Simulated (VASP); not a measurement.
# LaOs2 (Fd-3m) in VASP: single point with r2SCAN

Aim: the single point of LaOs2 with r2SCAN.

All numbers are computed with VASP 6.6.1; they aren't measurements. Logs are shortened: lines on timing, memory, paths and dates and some standing lists are left out, and cuts for length are marked.

### Step 1. The cell of the first run

It takes space group Fd-3m (No. 227, cubic). Conventional cell: a = 7.707 Å, b = 7.707 Å, c = 7.707 Å, α = 90.00°, β = 90.00°, γ = 90.00°. Within 4.2 Å of La (site symmetry -43m) lie 12 Os at 3.20 Å and 4 La at 3.34 Å. Os (site symmetry -3m) has 6 Os at 2.72 Å and 6 La at 3.20 Å within 3.6 Å.

### Step 2. Single point, r2SCAN

The input, POSCAR:

```
LaOs2
1.0
    0.0000000000      3.8537110000      3.8537110000
    3.8537110000      0.0000000000      3.8537110000
    3.8537110000      3.8537110000      0.0000000000
La Os
2 4
Direct
    0.0000000000      0.0000000000      0.0000000000
    0.2500000000      0.2500000000      0.2500000000
    0.6250000000      0.6250000000      0.6250000000
    0.1250000000      0.6250000000      0.6250000000
    0.6250000000      0.6250000000      0.1250000000
    0.6250000000      0.1250000000      0.6250000000
```

The input, INCAR.step1:

```
ALGO     = Normal         # electronic algorithm
EDIFF    = 1E-4           # SCF threshold, eV
ENCUT    = 520            # plane-wave cutoff, eV
GGA      = PE             # functional
ISMEAR   = 0              # smearing method
LASPH    = True           # aspherical terms in the spheres
LCHARG   = False          # write CHGCAR
LREAL    = False          # projectors in reciprocal space
LWAVE    = True           # write WAVECAR
NBANDS   = 36             # bands
NELM     = 100            # most SCF steps
PREC     = Accurate       # precision mode
SIGMA    = 0.1202         # smearing width, eV
```

The input, INCAR.step2:

```
ALGO     = Normal         # electronic algorithm
EDIFF    = 1E-7           # SCF threshold, eV
ENCUT    = 520            # plane-wave cutoff, eV
ISIF     = 2              # what is computed and relaxed
ISMEAR   = 0              # smearing method
ISTART   = 1            
LASPH    = True           # aspherical terms in the spheres
LCHARG   = False          # write CHGCAR
LMIXTAU  = True         
LREAL    = False          # projectors in reciprocal space
LWAVE    = False          # write WAVECAR
METAGGA  = R2SCAN         # meta-GGA
NBANDS   = 36             # bands
NELM     = 100            # most SCF steps
PREC     = Accurate       # precision mode
SIGMA    = 0.1202         # smearing width, eV
```

The input, KPOINTS:

```
k-points
0
Gamma
  8 8 8
```

Potentials or basis: VASP PAW PBE potentials, release 64 (La, Os).

The run is started by

```
> cat potpaw_PBE.64/La/POTCAR potpaw_PBE.64/Os/POTCAR > POTCAR
> cp INCAR.step1 INCAR
> mpirun -np 1 vasp_std > vasp.out
> cp INCAR.step2 INCAR
> mpirun -np 1 vasp_std > vasp.out
```

OUTCAR:

```text
EDIFF = 1E-7
   ENCUT = 520
   ISIF = 2
   ISMEAR = 0
   ISTART = 1
   LASPH = True
   LREAL = False
   METAGGA = R2SCAN
   NELM = 100
   PREC = Accurate

 ion  position               nearest neighbor table
   1  0.000  0.000  0.000-   3 3.20   5 3.20   6 3.20   3 3.20   4 3.20   5 3.20   3 3.20   4 3.20
                             6 3.20   4 3.20   5 3.20   6 3.20   2 3.34   2 3.34   2 3.34   2 3.34
   2  0.250  0.250  0.250-   4 3.20   5 3.20   6 3.20   3 3.20   4 3.20   6 3.20   3 3.20   4 3.20
                             5 3.20   3 3.20   5 3.20   6 3.20   1 3.34   1 3.34   1 3.34   1 3.34
   3  0.625  0.625  0.625-   4 2.72   5 2.72   6 2.72   5 2.72   6 2.72   4 2.72   1 3.20   2 3.20
                             1 3.20   2 3.20   1 3.20   2 3.20
   4  0.125  0.625  0.625-   3 2.72   5 2.72   6 2.72   3 2.72   5 2.72   6 2.72   2 3.20   1 3.20
                             1 3.20   2 3.20   2 3.20   1 3.20
   5  0.625  0.625  0.125-   3 2.72   3 2.72   4 2.72   6 2.72   6 2.72   4 2.72   1 3.20   2 3.20
                             1 3.20   2 3.20   1 3.20   2 3.20
   6  0.625  0.125  0.625-   3 2.72   5 2.72   3 2.72   4 2.72   5 2.72   4 2.72   2 3.20   1 3.20
                             2 3.20   2 3.20   1 3.20   1 3.20

  LATTYP: Found a face centered cubic cell.
 ALAT       =     7.7074220000

  Lattice vectors:

 A1 = (   0.0000000000,   3.8537110000,   3.8537110000)
 A2 = (   3.8537110000,   0.0000000000,   3.8537110000)
 A3 = (   3.8537110000,   3.8537110000,   0.0000000000)

Analysis of symmetry for initial positions (statically):
=====================================================================
 Subroutine PRICEL returns:
 Original cell was already a primitive cell.

 Routine SETGRP: Setting up the symmetry group for a
 face centered cubic supercell.

 Subroutine GETGRP returns: Found 48 space group operations
 (whereof 24 operations were pure point group operations)
 out of a pool of 48 trial point group operations.

The static configuration has the point symmetry T_d .
 The point group associated with its full space group is O_h .

Analysis of symmetry for dynamics (positions and initial velocities):
=====================================================================
 Subroutine PRICEL returns:
 Original cell was already a primitive cell.

 Routine SETGRP: Setting up the symmetry group for a
 face centered cubic supercell.

 Subroutine GETGRP returns: Found 48 space group operations
 (whereof 24 operations were pure point group operations)
 out of a pool of 48 trial point group operations.

The dynamic configuration has the point symmetry T_d .
 The point group associated with its full space group is O_h .

 Subroutine INISYM returns: Found 48 space group operations
 (whereof 24 operations are pure point group operations),
 and found     1 'primitive' translations

----------------------------------------------------------------------------------------

                                     Primitive cell

  volume of cell :     114.4636

  direct lattice vectors                    reciprocal lattice vectors
     0.000000000  3.853711000  3.853711000    -0.129745069  0.129745069  0.129745069
     3.853711000  0.000000000  3.853711000     0.129745069 -0.129745069  0.129745069
     3.853711000  3.853711000  0.000000000     0.129745069  0.129745069 -0.129745069

  length of vectors
     5.449970362  5.449970362  5.449970362     0.224725052  0.224725052  0.224725052

  position of ions in fractional coordinates (direct lattice)
     0.000000000  0.000000000  0.000000000
     0.250000000  0.250000000  0.250000000
     0.625000000  0.625000000  0.625000000
     0.125000000  0.625000000  0.625000000
     0.625000000  0.625000000  0.125000000
     0.625000000  0.125000000  0.625000000

  ion indices of the primitive-cell ions
   primitive index   ion index
                 1           1
                 2           2
                 3           3
                 4           4
                 5           5
                 6           6

----------------------------------------------------------------------------------------

 KPOINTS: k-points

Automatic generation of k-mesh.
 Grid dimensions read from file:
 generate k-points for:    8    8    8

 Generating k-lattice:

  Cartesian coordinates                     Fractional coordinates (reciprocal lattice)
    -0.016218134  0.016218134  0.016218134     0.125000000  0.000000000  0.000000000
     0.016218134 -0.016218134  0.016218134     0.000000000  0.125000000  0.000000000
     0.016218134  0.016218134 -0.016218134     0.000000000  0.000000000  0.125000000

  Length of vectors
     0.028090631  0.028090631  0.028090631

  Shift w.r.t. Gamma in fractional coordinates (k-lattice)
     0.000000000  0.000000000  0.000000000

 Subroutine IBZKPT returns following result:
 ===========================================

 Found     29 irreducible k-points:

 Following reciprocal coordinates:
            Coordinates               Weight
  0.000000  0.000000  0.000000      1.000000
  0.125000  0.000000  0.000000      8.000000
  0.250000  0.000000  0.000000      8.000000
  0.375000  0.000000  0.000000      8.000000
  0.500000  0.000000  0.000000      4.000000
  0.125000  0.125000  0.000000      6.000000
[... 16 lines left out ...]
  0.500000  0.250000  0.125000     48.000000
 -0.375000  0.250000  0.125000     24.000000
 [... further k-points ...]
   k-points           NKPTS =     29   k-points in BZ     NKDIM =     29   number of bands    NBANDS=     36
   number of dos      NEDOS =    301   number of ions     NIONS =      6
   total plane-waves  NPLWV =  74088
   dimension x,y,z NGX =    42 NGY =   42 NGZ =   42
   dimension x,y,z NGXF=    84 NGYF=   84 NGZF=   84
   ions per type =               2   4
   NGX,Y,Z   is equivalent  to a cutoff of  12.81, 12.81, 12.81 a.u.
   NGXF,Y,Z  is equivalent  to a cutoff of  25.62, 25.62, 25.62 a.u.
 SYSTEM =  unknown system
   PREC   = accura    normal or accurate (medium, high low for compatibility)
   ISTART =      1    job   : 0-new  1-cont  2-samecut
   ICHARG =      0    charge: 1-file 2-atom 10-const
   ISPIN  =      1    spin polarized calculation?
   LNONCOLLINEAR =      F non collinear calculations
   LSORBIT =      F    spin-orbit coupling
   LASPH  =      T    aspherical Exc in radial PAW
   ENCUT  =  520.0 eV  38.22 Ry    6.18 a.u.  10.13 10.13 10.13*2*pi/ulx,y,z
   NELM   =    100;   NELMIN=  2; NELMDL=  0     # of ELM steps
   EDIFF  = 0.1E-06   stopping-criterion for ELM
   LREAL  =      F    real-space projection
   EDIFFG = 0.1E-05   stopping-criterion for IOM
   NSW    =      0    number of steps for IOM
   IBRION =     -1    ionic relax: 0-MD 1-quasi-New 2-CG
   NFREE  =      0    steps in history (QN), initial steepest desc. (CG)
   ISIF   =      2    stress and relaxation
   ISYM   =      2    0-nonsym 1-usesym 2-fastsym
   POTIM  = 0.5000    time-step for ionic-motion
   TEBEG  =    0.0;   TEEND  =   0.0 temperature during run
   PSTRESS=    0.0 pullay stress
   NELECT =      54.0000    total number of electrons
   NUPDOWN=      -1.0000    fix difference up-down
   EMIN   =  10.00;   EMAX   =-10.00  energy-range for DOS
   EFERMI =   0.00;   METHOD = LEGACY
   ISMEAR =     0;   SIGMA  =   0.12  broadening in eV -4-tet -1-fermi 0-gaus
   EFERMI_NEDOS =   21; number of points for ismear=-14 and -15
   IALGO  =     38    algorithm
   IMIX   =      4    mixing-type and parameters
     AMIX     =   0.40;   BMIX     =  1.00
     AMIX_MAG =   1.60;   BMIX_MAG =  1.00
  volume/ion in A,a.u.               =      19.08       128.74
  Fermi-wavevector in a.u.,A,eV,Ry     =   1.274433  2.408329 22.098297  1.624179
  Thomas-Fermi vector in A             =   2.407201
   LORBIT       =      0    0 simple, 1 ext, 2 COOP (PROOUT), +10 PAW based schemes
   METAGGA = R2SCAN    functional components
   LHFCALC =     F    Hartree Fock is set to
   AEXX    =    0.0000 exact exchange contribution
   IVDW    =     0    specifies the selected vdW correction
   LEPSILON=     F    determine dielectric tensor
   LRPA    =     F    only Hartree local field effects (RPA)
 non-spin polarized calculation
 Gauss-broadening in eV      SIGMA  =   0.12
  energy-cutoff  :      520.00
  volume of cell :      114.46
 maximum number of plane-waves:      3119
 NGX is ok and might be reduce to    42
   NGX = 21   NGY = 21   NGZ = 21

 number of electron      54.0000003 magnetization

 Free energy of the ion-electron system (eV)
  ---------------------------------------------------
  ext. energy  EPLUGINS =         0.00000000
  ---------------------------------------------------
  free energy    TOTEN  =      -271.92380671 eV

  energy without entropy =     -271.87690778  energy(sigma->0) =     -271.90035724

 E-fermi :   9.1355     XC(G=0): -13.3264

 val. band max:        9.1348326666   @ k =  -0.2500   0.1250   0.0000
 cond. band min:       9.1589438551   @ k =   0.3750   0.1250   0.0000
 fundamental gap:      0.0241111885
 Fermi energy:         9.1355076232

 k-point     1 :       0.0000    0.0000    0.0000
  band No.  band energies     occupation
      1     -23.7884      2.00000
      2     -23.2883      2.00000
      3      -7.6307      2.00000
      4      -7.6307      2.00000
      5      -7.6307      2.00000
      6      -6.6371      2.00000
[... 28 lines left out ...]
     35      12.4183      0.00000
     36      12.5087      0.00000

 k-point     2 :       0.1250    0.0000    0.0000
  band No.  band energies     occupation
      1     -23.7737      2.00000
      2     -23.3032      2.00000
      3      -7.6403      2.00000
      4      -7.6403      2.00000
      5      -7.6181      2.00000
      6      -6.6703      2.00000
[... 28 lines left out ...]
     35      12.4882      0.00000
     36      12.4899      0.00000

 k-point     3 :       0.2500    0.0000    0.0000
  band No.  band energies     occupation
      1     -23.7341      2.00000
      2     -23.3433      2.00000
      3      -7.6618      2.00000
      4      -7.6618      2.00000
      5      -7.6335      2.00000
      6      -6.6877      2.00000
[... 28 lines left out ...]
     35      12.4773      0.00000
     36      12.6234      0.00000
[... 742 lines left out ...]
 k-point    23 :       0.5000    0.2500    0.1250
  band No.  band energies     occupation
      1     -23.6512      2.00000
      2     -23.4267      2.00000
      3      -7.8721      2.00000
      4      -7.7367      2.00000
      5      -7.4175      2.00000
      6      -6.8578      2.00000
[... 28 lines left out ...]
     35      12.1375      0.00000
     36      12.5474      0.00000

 k-point    24 :      -0.3750    0.2500    0.1250
  band No.  band energies     occupation
      1     -23.6239      2.00000
      2     -23.4540      2.00000
      3      -7.9078      2.00000
      4      -7.7484      2.00000
      5      -7.4135      2.00000
      6      -6.8465      2.00000
[... 28 lines left out ...]
     35      12.2904      0.00000
     36      12.4244      0.00000

 [... further k-points ...]
[... 5 lines left out ...]
  --------------------------------------------------------------------------------------
  -------------------------------------------------------------------------------------
  Total        0.8586647      0.8586647      0.8586647      0.0000000     -0.0000000      0.0000000
  in kB       12.0189568     12.0189568     12.0189568      0.0000000     -0.0000000      0.0000000
  external PRESSURE =      12.0189568 kB  Pullay stress =       0.0000000 kB

 VOLUME and BASIS-vectors are now :
 -----------------------------------------------------------------------------
  energy-cutoff  :      520.00
  volume of cell :      114.46
      direct lattice vectors                 reciprocal lattice vectors
     0.000000000  3.853711000  3.853711000    -0.129745069  0.129745069  0.129745069
     3.853711000  0.000000000  3.853711000     0.129745069 -0.129745069  0.129745069
     3.853711000  3.853711000  0.000000000     0.129745069  0.129745069 -0.129745069

 POSITION                                       TOTAL-FORCE (eV/Angst)
 -----------------------------------------------------------------------------------
      0.00000      0.00000      0.00000         0.000000      0.000000     -0.000000
      1.92686      1.92686      1.92686        -0.000000     -0.000000      0.000000
      4.81714      4.81714      4.81714         0.000000     -0.000000      0.000000
      4.81714      2.89028      2.89028         0.000000     -0.000000      0.000000
      2.89028      2.89028      4.81714         0.000000     -0.000000      0.000000
      2.89028      4.81714      2.89028         0.000000     -0.000000      0.000000
 -----------------------------------------------------------------------------------
    total drift:                                0.000000      0.000000      0.000000

  FREE ENERGIE OF THE ION-ELECTRON SYSTEM (eV)
  ---------------------------------------------------
  free  energy   TOTEN  =      -271.9238067054 eV

  energy  without entropy=     -271.8769077845  energy(sigma->0) =     -271.90035724
```

Run time: 12 min. Hardware: 1 thread of AMD EPYC 7R13 (Zen 3), shared host; peak memory 0.33 GiB.

Results:

- Free energy: -271.9238 eV
- Pressure: 1.2 GPa
- Band gap on the k mesh: zero (bands 27 and 28 overlap by 0.74 eV)

Levels at points of the mesh, in eV from the Fermi level:
| k point | band 25 | band 26 | band 27 | band 28 | band 29 | band 30 |
| --- | --- | --- | --- | --- | --- | --- |
| (0.00, 0.00, 0.00) | 0.15 | 0.15 | 0.24 | 0.24 | 1.02 | 1.02 |
| (0.50, 0.00, 0.00) | -0.15 | -0.02 | -0.02 | 0.72 | 0.72 | 1.27 |
| (0.50, 0.50, 0.00) | -1.42 | -1.42 | 0.23 | 0.23 | 0.41 | 0.41 |

Caveat: the PAW data sets were made with another functional, which shifts forces and pressure a little; spin-orbit coupling is left out, which moves the levels of the heavy elements.
